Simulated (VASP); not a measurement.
# BiPbIO2 (I4mm) in VASP: single point with PBEsol

Aim: the single point of BiPbIO2 with PBEsol.

All numbers are computed with VASP 6.6.1; they aren't measurements. Logs are shortened: lines on timing, memory, paths and dates and some standing lists are left out, and cuts for length are marked.

## Step 1: The crystal as given

Symmetry: I4mm, No. 107, tetragonal system. The conventional cell has a = 4.008 Å, b = 4.008 Å, c = 13.617 Å, α = 90.00°, β = 90.00°, γ = 90.00°. Bi (site symmetry 4mm) has 4 O at 2.28 Å as nearest neighbours. I (site symmetry 4mm) has 4 Bi at 3.53 Å and 4 Pb at 3.65 Å and 4 O at 3.77 Å and 4 I at 4.01 Å as nearest neighbours. O (site symmetry 2mm) is surrounded by 2 Bi at 2.28 Å and 2 Pb at 2.40 Å. Pb (site symmetry 4mm) is surrounded by 4 O at 2.40 Å.

The cell comes from a database or a generator and needn't be the stable form of this composition.

## Step 2: Single point, PBEsol

File INCAR:

```
PREC = Accurate
ENCUT = 520
EDIFF = 1E-6
ISMEAR = 0
SIGMA = 0.05
LREAL = False
LASPH = True
NELM = 100
ALGO = Normal
ISIF = 2
LWAVE = False
LCHARG = False
GGA = PS
NBANDS = 32
```

File KPOINTS:

```
regular mesh
0
Gamma
  10 10 10
```

File POSCAR:

```
BiPbIO2
1.0
   -2.0040411549      2.0040411549      6.8084214603
    2.0040411549     -2.0040411549      6.8084214603
    2.0040411549      2.0040411549     -6.8084214603
Bi I O Pb
1 1 2 1
Direct
    0.3361245722      0.3361245722      0.0000000000
    0.9907412193      0.9907412193      0.0000000000
    0.7565944078      0.2565944078      0.5000000000
    0.2565944078      0.7565944078      0.5000000000
    0.6599443928      0.6599443928      0.0000000000
```

Potentials or basis: VASP PAW PBE potentials, release 64 (Bi_d, I, O, Pb_d).

Launch:

```console
$ cat potpaw_PBE.64/Bi_d/POTCAR potpaw_PBE.64/I/POTCAR potpaw_PBE.64/O/POTCAR potpaw_PBE.64/Pb_d/POTCAR > POTCAR
$ mpirun -np 1 vasp_std > vasp.out
```

OUTCAR:

```text
PREC = Accurate
   ENCUT = 520
   EDIFF = 1E-6
   ISMEAR = 0
   LREAL = False
   LASPH = True
   NELM = 100
   ISIF = 2
   GGA = PS

 ion  position               nearest neighbor table
   1  0.336  0.336  0.000-   3 2.28   4 2.28   4 2.28   3 2.28   2 3.53   2 3.53   2 3.53   2 3.53
                             5 3.71   5 3.71   5 3.71   5 3.71
   2  0.991  0.991  0.000-   1 3.53   1 3.53   1 3.53   1 3.53   5 3.65   5 3.65   5 3.65   5 3.65

   3  0.757  0.257  0.500-   1 2.28   1 2.28   5 2.40   5 2.40
   4  0.257  0.757  0.500-   1 2.28   1 2.28   5 2.40   5 2.40
   5  0.660  0.660  0.000-   4 2.40   3 2.40   3 2.40   4 2.40   2 3.65   2 3.65   2 3.65   2 3.65
                             1 3.71   1 3.71   1 3.71   1 3.71

  LATTYP: Found a body centered tetragonal cell.
 ALAT       =     4.0080823098
 C/A-ratio  =     3.3973461292

  Lattice vectors:

 A1 = (  -2.0040411549,   2.0040411549,   6.8084214603)
 A2 = (   2.0040411549,  -2.0040411549,   6.8084214603)
 A3 = (   2.0040411549,   2.0040411549,  -6.8084214603)

Analysis of symmetry for initial positions (statically):
=====================================================================
 Subroutine PRICEL returns:
 Original cell was already a primitive cell.

 Routine SETGRP: Setting up the symmetry group for a
 body centered tetragonal supercell.

 Subroutine GETGRP returns: Found  8 space group operations
 (whereof  8 operations were pure point group operations)
 out of a pool of 16 trial point group operations.

The static configuration has the point symmetry C_4v.

Analysis of symmetry for dynamics (positions and initial velocities):
=====================================================================
 Subroutine PRICEL returns:
 Original cell was already a primitive cell.

 Routine SETGRP: Setting up the symmetry group for a
 body centered tetragonal supercell.

 Subroutine GETGRP returns: Found  8 space group operations
 (whereof  8 operations were pure point group operations)
 out of a pool of 16 trial point group operations.

The dynamic configuration has the point symmetry C_4v.

 Subroutine INISYM returns: Found  8 space group operations
 (whereof  8 operations are pure point group operations),
 and found     1 'primitive' translations

----------------------------------------------------------------------------------------

                                     Primitive cell

  volume of cell :     109.3754

  direct lattice vectors                    reciprocal lattice vectors
    -2.004041155  2.004041155  6.808421460     0.000000000  0.249495874  0.073438462
     2.004041155 -2.004041155  6.808421460     0.249495874  0.000000000  0.073438462
     2.004041155  2.004041155 -6.808421460     0.249495874  0.249495874  0.000000000

  length of vectors
     7.374751839  7.374751839  7.374751839     0.260079601  0.260079601  0.352840449

  position of ions in fractional coordinates (direct lattice)
     0.336124572  0.336124572  0.000000000
     0.990741219  0.990741219  0.000000000
     0.756594408  0.256594408  0.500000000
     0.256594408  0.756594408  0.500000000
     0.659944393  0.659944393  0.000000000

  ion indices of the primitive-cell ions
   primitive index   ion index
                 1           1
                 2           2
                 3           3
                 4           4
                 5           5

----------------------------------------------------------------------------------------

 KPOINTS: regular mesh

Automatic generation of k-mesh.
 Grid dimensions read from file:
 generate k-points for:   10   10   10

 Generating k-lattice:

  Cartesian coordinates                     Fractional coordinates (reciprocal lattice)
     0.000000000  0.024949587  0.007343846     0.100000000 -0.000000000  0.000000000
     0.024949587  0.000000000  0.007343846    -0.000000000  0.100000000  0.000000000
     0.024949587  0.024949587  0.000000000     0.000000000  0.000000000  0.100000000

  Length of vectors
     0.026007960  0.026007960  0.035284045

  Shift w.r.t. Gamma in fractional coordinates (k-lattice)
     0.000000000  0.000000000  0.000000000

 Subroutine IBZKPT returns following result:
 ===========================================

 Found    102 irreducible k-points:

 Following reciprocal coordinates:
            Coordinates               Weight
  0.000000  0.000000  0.000000      1.000000
  0.100000 -0.000000  0.000000      8.000000
  0.200000 -0.000000  0.000000      8.000000
  0.300000  0.000000 -0.000000      8.000000
  0.400000  0.000000  0.000000      8.000000
  0.500000  0.000000  0.000000      4.000000
[... 16 lines left out ...]
  0.300000  0.300000 -0.000000      8.000000
  0.400000  0.300000 -0.000000     16.000000
 [... further k-points ...]
   k-points           NKPTS =    102   k-points in BZ     NKDIM =    102   number of bands    NBANDS=     32
   number of dos      NEDOS =    301   number of ions     NIONS =      5
   total plane-waves  NPLWV = 175616
   dimension x,y,z NGX =    56 NGY =   56 NGZ =   56
   dimension x,y,z NGXF=   112 NGYF=  112 NGZF=  112
   ions per type =               1   1   2   1
   NGX,Y,Z   is equivalent  to a cutoff of  12.62, 12.62, 12.62 a.u.
   NGXF,Y,Z  is equivalent  to a cutoff of  25.25, 25.25, 25.25 a.u.
 SYSTEM =  unknown system
   PREC   = accura    normal or accurate (medium, high low for compatibility)
   ISTART =      0    job   : 0-new  1-cont  2-samecut
   ICHARG =      2    charge: 1-file 2-atom 10-const
   ISPIN  =      1    spin polarized calculation?
   LNONCOLLINEAR =      F non collinear calculations
   LSORBIT =      F    spin-orbit coupling
   LASPH  =      T    aspherical Exc in radial PAW
   ENCUT  =  520.0 eV  38.22 Ry    6.18 a.u.  13.71 13.71 13.71*2*pi/ulx,y,z
   NELM   =    100;   NELMIN=  2; NELMDL= -5     # of ELM steps
   EDIFF  = 0.1E-05   stopping-criterion for ELM
   LREAL  =      F    real-space projection
   EDIFFG = 0.1E-04   stopping-criterion for IOM
   NSW    =      0    number of steps for IOM
   IBRION =     -1    ionic relax: 0-MD 1-quasi-New 2-CG
   NFREE  =      0    steps in history (QN), initial steepest desc. (CG)
   ISIF   =      2    stress and relaxation
   ISYM   =      2    0-nonsym 1-usesym 2-fastsym
   POTIM  = 0.5000    time-step for ionic-motion
   TEBEG  =    0.0;   TEEND  =   0.0 temperature during run
   PSTRESS=    0.0 pullay stress
   NELECT =      48.0000    total number of electrons
   NUPDOWN=      -1.0000    fix difference up-down
   EMIN   =  10.00;   EMAX   =-10.00  energy-range for DOS
   EFERMI =   0.00;   METHOD = LEGACY
   ISMEAR =     0;   SIGMA  =   0.05  broadening in eV -4-tet -1-fermi 0-gaus
   EFERMI_NEDOS =   21; number of points for ismear=-14 and -15
   IALGO  =     38    algorithm
   IMIX   =      4    mixing-type and parameters
     AMIX     =   0.40;   BMIX     =  1.00
     AMIX_MAG =   1.60;   BMIX_MAG =  1.00
  volume/ion in A,a.u.               =      21.88       147.62
  Fermi-wavevector in a.u.,A,eV,Ry     =   1.244081  2.350972 21.058250  1.547738
  Thomas-Fermi vector in A             =   2.378364
   LORBIT       =      0    0 simple, 1 ext, 2 COOP (PROOUT), +10 PAW based schemes
   GGA     = PS    functional components
   LHFCALC =     F    Hartree Fock is set to
   AEXX    =    0.0000 exact exchange contribution
   IVDW    =     0    specifies the selected vdW correction
   LEPSILON=     F    determine dielectric tensor
   LRPA    =     F    only Hartree local field effects (RPA)
 non-spin polarized calculation
 Gauss-broadening in eV      SIGMA  =   0.05
  energy-cutoff  :      520.00
  volume of cell :      109.38
 maximum number of plane-waves:      2977
   NGX = 27   NGY = 27   NGZ = 27

 number of electron      48.0000004 magnetization

 Free energy of the ion-electron system (eV)
  ---------------------------------------------------
  ext. energy  EPLUGINS =         0.00000000
  ---------------------------------------------------
  free energy    TOTEN  =       -26.09803222 eV

  energy without entropy =      -26.09803222  energy(sigma->0) =      -26.09803222

 E-fermi :   5.4750     XC(G=0): -10.1546

 val. band max:        5.1823015763   @ k =  -0.4000   0.5000   0.3000
 cond. band min:       6.8657758260   @ k =   0.0000   0.0000   0.0000
 fundamental gap:      1.6834742497
 Fermi energy:         5.4750070269

 k-point     1 :       0.0000    0.0000    0.0000
  band No.  band energies     occupation
      1     -17.1489      2.00000
      2     -17.0374      2.00000
      3     -17.0183      2.00000
      4     -17.0183      2.00000
      5     -16.9372      2.00000
      6     -13.1092      2.00000
[... 24 lines left out ...]
     31      11.3807      0.00000
     32      12.6284      0.00000

 k-point     2 :       0.1000   -0.0000    0.0000
  band No.  band energies     occupation
      1     -17.1441      2.00000
      2     -17.0396      2.00000
      3     -17.0190      2.00000
      4     -17.0181      2.00000
      5     -16.9384      2.00000
      6     -13.0622      2.00000
[... 24 lines left out ...]
     31      11.5518      0.00000
     32      12.8667      0.00000

 k-point     3 :       0.2000   -0.0000    0.0000
  band No.  band energies     occupation
      1     -17.1324      2.00000
      2     -17.0497      2.00000
      3     -17.0176      2.00000
      4     -17.0157      2.00000
      5     -16.9415      2.00000
      6     -12.9271      2.00000
[... 24 lines left out ...]
     31      12.1257      0.00000
     32      13.3867      0.00000

 k-point     4 :       0.3000    0.0000   -0.0000
  band No.  band energies     occupation
      1     -17.1200      2.00000
      2     -17.0648      2.00000
      3     -17.0170      2.00000
      4     -17.0068      2.00000
      5     -16.9454      2.00000
      6     -12.7233      2.00000
[... 654 lines left out ...]
     31      13.3296      0.00000
     32      13.5770      0.00000

 k-point    23 :       0.3000    0.3000   -0.0000
  band No.  band energies     occupation
      1     -17.1065      2.00000
      2     -17.0823      2.00000
      3     -17.0088      2.00000
      4     -16.9886      2.00000
      5     -16.9547      2.00000
      6     -12.4296      2.00000
[... 24 lines left out ...]
     31      13.1947      0.00000
     32      14.2082      0.00000

 k-point    24 :       0.4000    0.3000   -0.0000
  band No.  band energies     occupation
      1     -17.1060      2.00000
      2     -17.0902      2.00000
      3     -17.0066      2.00000
      4     -16.9747      2.00000
      5     -16.9583      2.00000
      6     -12.2595      2.00000
[... 24 lines left out ...]
     31      13.0421      0.00000
     32      14.3353      0.00000

 [... further k-points ...]

------------------------ aborting loop because EDIFF is reached ----------------------------------------

  FORCE on cell =-STRESS in cart. coord.  units (eV):
  Direction    XX          YY          ZZ          XY          YZ          ZX
  --------------------------------------------------------------------------------------
  -------------------------------------------------------------------------------------
  Total        0.0664324      0.0664324      0.0137151      0.0000000      0.0000000      0.0000000
  in kB        0.9731303      0.9731303      0.2009048      0.0000000      0.0000000      0.0000000
  external PRESSURE =       0.7157218 kB  Pullay stress =       0.0000000 kB

 VOLUME and BASIS-vectors are now :
 -----------------------------------------------------------------------------
  energy-cutoff  :      520.00
  volume of cell :      109.38
      direct lattice vectors                 reciprocal lattice vectors
    -2.004041155  2.004041155  6.808421460     0.000000000  0.249495874  0.073438462
     2.004041155 -2.004041155  6.808421460     0.249495874  0.000000000  0.073438462
     2.004041155  2.004041155 -6.808421460     0.249495874  0.249495874  0.000000000

 POSITION                                       TOTAL-FORCE (eV/Angst)
 -----------------------------------------------------------------------------------
      0.00000      0.00000      4.57696         0.000000      0.000000      0.055791
      0.00000      0.00000     13.49077         0.000000      0.000000      0.000159
     -0.00000      2.00404      3.49401         0.000000     -0.000000     -0.013368
      2.00404     -0.00000      3.49401        -0.000000      0.000000     -0.013368
      0.00000      0.00000      8.98636        -0.000000     -0.000000     -0.029214
 -----------------------------------------------------------------------------------
    total drift:                               -0.000000     -0.000000     -0.000116

  FREE ENERGIE OF THE ION-ELECTRON SYSTEM (eV)
  ---------------------------------------------------
  free  energy   TOTEN  =       -26.0980322160 eV

  energy  without entropy=      -26.0980322160  energy(sigma->0) =      -26.09803222
```

Wall time 9.7 min (1 thread of Intel Xeon Platinum 8488C (Sapphire Rapids), shared host); peak memory 0.7 GiB.

Results:

```yaml
Free_energy: -26.0980 eV
Pressure: 0.1 GPa
Largest_force: 0.056 eV/Å
Band_gap_on_the_k_mesh: 1.68 eV, indirect (least direct gap 2.14 eV)
```

Forces on the atoms (eV/Å):
```
Bi   0.000  0.000  0.056
I    0.000  0.000  0.000
O    0.000  0.000 -0.013
O    0.000  0.000 -0.013
Pb   0.000  0.000 -0.029
```

Stress tensor (GPa, compression positive):
```
0.10 0.00 0.00
0.00 0.10 0.00
0.00 0.00 0.02
```

Levels at points of the mesh, in eV from the valence-band top:
```csv
k point,band 20,band 21,band 22,band 23,band 24,band 25,band 26,band 27,band 28,band 29
"(0.00, 0.00, 0.00)",-1.67,-1.67,-0.67,-0.67,-0.45,1.68,4.60,5.25,5.25,6.09
"(0.50, 0.00, 0.00)",-2.62,-1.36,-1.18,-0.16,-0.15,3.49,4.35,4.93,5.26,5.63
"(0.50, 0.50, 0.00)",-2.09,-1.90,-1.31,-1.07,-0.76,1.95,3.84,4.21,4.29,6.43
"(0.50, 0.50, 0.50)",-1.64,-1.43,-0.52,-0.52,-0.41,1.87,3.93,4.28,4.28,5.88
```

Caveat: the PAW data sets were made with another functional, which shifts forces and pressure a little; spin-orbit coupling is left out, which as a rule narrows the gap of such compounds by several tenths of an eV.
